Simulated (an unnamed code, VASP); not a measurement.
## ZnBr2: VASP beside the unnamed code

Wanted: the spread between two codes on one cell, functional and k mesh. The cell is taken from a series of VASP runs on this material, whose earlier steps may have relaxed, scaled or displaced it; both programs get it as it stands.

Main program and level: unnamed code; plane waves, with VASP 6.6.1 beside it; zone-centre phonons at PBEsol and band structure at HSE06.

## Step 1: The structure

Symmetry: C2/m, No. 12, monoclinic system. The conventional cell has a = 6.321 Å, b = 4.281 Å, c = 7.066 Å, α = 90.00°, β = 100.11°, γ = 90.00°. Nearest to Zn lie 6 Br at 2.42 to 2.83 Å. Nearest to Br lie 3 Zn at 2.42 to 2.83 Å. Farther neighbours and most contacts between anions are not listed.

## Step 2: unnamed code: zone-centre phonons, PBEsol

The unnamed code runs on its default PAW (the set named soft_2) files.

Second derivatives magnify differences that forces hide, and they need a tight electronic threshold.

Contents of input.yaml:

```yaml
crystal:
  lattice:
    - [3.16047, -2.140532, 0.0]
    - [3.16047, 2.140532, 0.0]
    - [-1.24067, 0.0, 6.955843]
  atoms:
    - { symbol: Zn, position: [0.0, 0.0, 0.0] }
    - { symbol: Br, position: [0.2703384834, 0.2703384834, 0.7969717345] }
    - { symbol: Br, position: [0.7296615166, 0.7296615166, 0.2030282655] }
hamiltonian:
  xc: pbesol
  pseudopotentials: { kind: paw }
kpoints:
  mp_grid: { grid: [12, 12, 6] }
scf:
  occupations: { method: fixed }
phonons:
  method: dfpt
  qpoints: [[0, 0, 0]]
  dielectric: true
  rigid_motions: translations
```

Command:

```bash
> dft run input.yaml --threads 4 --pin off --max-ram 9216MiB --backend cpu --events-out ev --progress --plain --runs-dir out
```

Numbers of over 12 decimals in the logs are rounded to 6 here.

The program printed:

```text
Engine: dft, aarch64-unknown-linux-gnu
Pseudopotentials: kind: paw
Pseudopotential: Zn, paw, valence charge 12, recommended cutoff 420 eV (normal), Zn.paw
Pseudopotential: Br, paw, valence charge 7, recommended cutoff 420 eV (normal), Br.paw
Functional definition: PBEsol
  exchange = pbesol_x
  correlation = pbesol_c
Crystal: 3 atoms, lattice volume = 94.114 Å³
Basis set: ecut = 420 eV, 1853 PW (Γ), exchange–correlation on 54×54×96 points (8 copies of the dense FFT grid, shifted against one another)
Bands: 17, of which v1, the nominal top of the filled ones, is band 13 counted from 1 (12 counted from 0)
Symmetry: 4 space group operations
k-points: 436 of 864 (irreducible under 1 space group operation, time reversal used)
Non-local potential: Zn, projectors of the file, l = 0: 2, l = 1: 2, l = 2: 3, l = 3: 1
Non-local potential: Br, projectors of the file, l = 0: 2, l = 1: 2, l = 2: 2
PAW form: soft (Blöchl's): semilocal exchange-correlation on the pseudo side does not see the compensation charge
PAW frozen core: Zn, regenerated for the run's functional, and the local potential with it (the file was generated under x = pbe(κ = 0.804, μ = 0.219515), c = pbe(β = 0.066725))
PAW frozen core: Br, regenerated for the run's functional, and the local potential with it (the file was generated under x = pbe(κ = 0.804, μ = 0.219515), c = pbe(β = 0.066725))
PAW one-centre angular grid: Zn, 590 points (default); XC on 64 Gauss nodes
PAW one-centre angular grid: Br, 110 points (default); XC on 64 Gauss nodes
Initial density: superposition of atomic densities (neutral atoms: chi_scale 0, normalization atom), corrected by the library's trained network
Initial wavefunctions: pseudopotential atomic-orbital guess
Functional: x = pbesol(κ = 0.804, μ = 0.123457), c = pbesol(β = 0.046)
SCF iter   1: F=—  HF=-8756.128671 eV  |F-HF|=—  |Δ(HF+E_count)|=         —  Δρ=3.05e-3  dr2=8.68e-3  ethr=1.77e-3  ⟨swp⟩=5.0  Hψ=35227  notcnv=0  defer=858
preconditioner: auto → Resta (q_TF=auto, 2.202 Å⁻¹)  ε∞=3.9  [insulator: Δε(μ)=3.064 eV  Ē_g=11.368 eV  n_scr=20 (ndim 8)  ℏωp=19.5 eV  f_vac=0.198  ε∞_Penn≈3.9]
SCF iter   2: F=—  HF=-8756.126934 eV  |F-HF|=—  |Δ(HF+E_count)|=   1.74e-3  Δρ=1.12e-3  dr2=2.00e-3  ethr=3.34e-5  ⟨swp⟩=2.1  Hψ=17083  notcnv=0  defer=872
SCF iter   3: F=—  HF=-8756.126726 eV  |F-HF|=—  |Δ(HF+E_count)|=   2.08e-4  Δρ=9.52e-4  dr2=5.29e-4  ethr=7.71e-6  ⟨swp⟩=2.0  Hψ=13080  notcnv=0  defer=872
SCF iter   4: F=—  HF=-8756.126586 eV  |F-HF|=—  |Δ(HF+E_count)|=   1.41e-4  Δρ=2.09e-4  dr2=3.27e-5  ethr=2.04e-6  ⟨swp⟩=2.4  Hψ=13495  notcnv=0  defer=872
SCF iter   5: F=—  HF=-8756.126602 eV  |F-HF|=—  |Δ(HF+E_count)|=   1.65e-5  Δρ=6.22e-5  dr2=6.69e-6  ethr=1.26e-7  ⟨swp⟩=2.2  Hψ=12855  notcnv=0  defer=501
SCF iter   6: F=—  HF=-8756.126602 eV  |F-HF|=—  |Δ(HF+E_count)|=   2.77e-7  Δρ=1.84e-5  dr2=2.78e-7  ethr=2.57e-8  ⟨swp⟩=2.4  Hψ=12480  notcnv=0  defer=4
SCF iter   7: F=—  HF=-8756.126603 eV  |F-HF|=—  |Δ(HF+E_count)|=   8.32e-7  Δρ=2.69e-6  dr2=1.08e-8  ethr=1.07e-9  ⟨swp⟩=2.3  Hψ=12726  notcnv=0
SCF iter   8: F=—  HF=-8756.126603 eV  |F-HF|=—  |Δ(HF+E_count)|=   1.79e-8  Δρ=7.99e-7  dr2=1.08e-9  ethr=4.14e-11  ⟨swp⟩=2.1  Hψ=10752  notcnv=0
SCF iter   9: F=-8756.126603 eV  HF=-8756.126603 eV  |F-HF|=7.09e-11  |Δ(HF+E_count)|=   1.68e-9  Δρ=1.62e-7  dr2=3.16e-11  ethr=1.00e-12  ⟨swp⟩=8.1  Hψ=57796  notcnv=0
SCF 1 converged in 9 iterations: F = -8756.126603 eV  dr2 = 3.16e-11
  greatest PAW one-centre occupation: 0.989 electrons in one spin orbital (limit 2), on the Zn atom at site 0 (counted from 0), in its partial waves of l = 2
NSCF: frozen V_eff on 3 k-points
DFPT response loops at Γ: preconditioner auto → none (the input reference at scf.mixing.eps_inf says where Resta's filter doesn't serve); β = 0.50; Broyden in place of MSR1
SCF converged after 9 iterations
Free energy (F): -8756.126603 eV
Harris-Foulkes:  -8756.126603 eV  (|F-HF|=7.09e-11)
Internal energy: -8756.126603 eV  (E = F + TS)
E sigma→0 (E₀):  -8756.126603 eV
Fermi energy:    1.390917 eV
--- Per-component energies (eV) ---
  E_band       = -90.833485
  E_kinetic    = 395.859403
  E_local      = -3224.707729  (includes V_loc(G=0)·N_el)
  E_nonlocal   = 760.245104
  E_hartree    = 1330.530290
  E_xc         = -656.295072
  E_vxc        = -257.067329  (∫ρ·V_xc dr)
  E_paw        = -6200.613407  (= ΣΔE_a)
  E_vpaw       = -426.222970  (= ΣTr[D̂ρ^β])
  E_aug_tail   = -0.000365  (compensation charges beyond the density's cutoff)
  E_ewald      = -1162.126722
  E_core_change = 0.981896  (= ΣΔE_core)
  E_smearing   = -0.000000  (= −TS)
  E_closure    = 0.000000  (closes the sum)
  Σ components = -8756.126603   (vs F -8756.126603, Δ=0.00e0)
--- Band table (eV; the first three rows and the last of 436) ---
  k-point 0: bands = [... 9 lower, 0.8853, 1.0713, 1.2270, 1.2931, 4.4838, 6.3653, 7.8133, 9.6286]
  k-point 1: bands = [... 9 lower, 0.8914, 1.0638, 1.1874, 1.2611, 4.6351, 6.3743, 7.8203, 9.4576]
  k-point 2: bands = [... 9 lower, 0.9055, 1.0471, 1.0838, 1.2540, 4.9369, 6.3882, 7.8345, 9.1662]
  k-point 435: bands = [... 9 lower, -0.7450, -0.0132, 0.7434, 0.9264, 4.8747, 7.3168, 9.3728, 9.5163]
--- Phonons (Γ-DFPT): 6 representative perturbations + reference, on 436 of 864 k-points (Σ response iterations 20) ---
  k mesh reduced under 1 symmetry operation, with k and −k counted as one. Each operation leaves every solved perturbation unchanged. A smaller set is not considered because the run solves the response to a homogeneous field
  ASR residual: 5.470e-5 → 0.000e0 eV/Å²; symmetrization residual: 2.411e-5 eV/Å²
  ASR residual per site (eV/Å²): 4.31e-5 5.47e-5 5.47e-5
  Γ frequencies (cm⁻¹): -75.87 0.00 0.00 0.00 70.96 71.48 93.65 153.80 248.22
  ε∞ (high-frequency dielectric tensor):
        4.082115     0.000000    -0.061345
        0.000000     3.937707     0.000000
       -0.061344     0.000000     2.691988
  softest optical mode at Γ: -75.87 cm⁻¹; the repairs (sum rule, projections) moved no ω² at Γ by more than (1.07 cm⁻¹)²
  Born effective charges Z* (e; rows j = field, columns β = displacement):
    site 0:
         2.68156    0.00000    0.02678
         0.00000    2.83593    0.00000
        -0.07443    0.00000    1.05467
    site 1:
        -1.34078    0.00000   -0.01339
         0.00000   -1.41796    0.00000
         0.03721    0.00000   -0.52733
    site 2:
        -1.34078    0.00000   -0.01339
         0.00000   -1.41796    0.00000
         0.03721    0.00000   -0.52733
  Z* charge neutrality: 2.424e-5 e pre-enforcement
  k-mesh period / interband length: 45.8 Å / 1.99 Å = 23.00 at k = (0.0000, 0.0000, 0.0000), direct gap 3.191 eV — 14 or more, which is no proof of convergence
  optical modes at Γ without the LO–TO term, one row a degenerate level:
      ω (cm⁻¹)  modes    IR ((D/Å)²/amu)
        -75.87      1             3.9990
         70.96      1             0.0000
         71.48      1             0.0000
         93.65      1             2.2902
        153.80      1             0.0000
        248.22      1             1.8415
  optical modes at Γ + LO–TO along q̂ = [1.0000, 0.0000, 0.0000]:
      ω (cm⁻¹)  modes    IR ((D/Å)²/amu)
        -75.87      1             3.9990
         70.96      1             0.0000
         71.48      1             0.0000
        136.10      1             1.7244
        153.80      1             0.0000
        267.80      1             2.4073
  optical modes at Γ + LO–TO along q̂ = [0.0000, 1.0000, 0.0000]:
      ω (cm⁻¹)  modes    IR ((D/Å)²/amu)
[...]
153.80      1             0.0000
        248.22      1             1.8415
  optical modes at Γ + LO–TO along q̂ = [0.0000, 0.0000, 1.0000]:
      ω (cm⁻¹)  modes    IR ((D/Å)²/amu)
        -75.87      1             3.9990
         70.96      1             0.0000
         71.48      1             0.0000
        101.71      1             2.4127
        153.80      1             0.0000
        254.40      1             1.7190
--- Phonons (arbitrary-q DFPT): 1 explicit q-point ---
  q = [0, 0, 0] (of the zone-centre solve; hermiticity 5.42e-6, symmetrization 3.57e-6): -75.87 -0.00 -0.00 -0.00 70.96 71.48 93.65 153.80 248.22
  sum rule: each row above includes the acoustic sum rule's correction from the zone centre's row sums; it moved no ω² by more than (0.46 cm⁻¹)²
```

Run time: 3.7 min. Hardware: 4 threads of Arm Neoverse V1, shared host; peak memory 2.6 GiB; 14 min of CPU time.

(Part 1 of 3 ends here.)

[Lines on the potential files, build, host, timing and source positions are cut from VASP's logs without a mark.]

[Logs are printed without paths, hosts, clocks, repeated set-up lines and the standing remarks that a program may print on its own settings, such as how far it seeks lower states.]

[Hosts, paths, dates, database ids (printed as entryN), source tags and the programs' standing remarks are cut or masked in the printed files.]
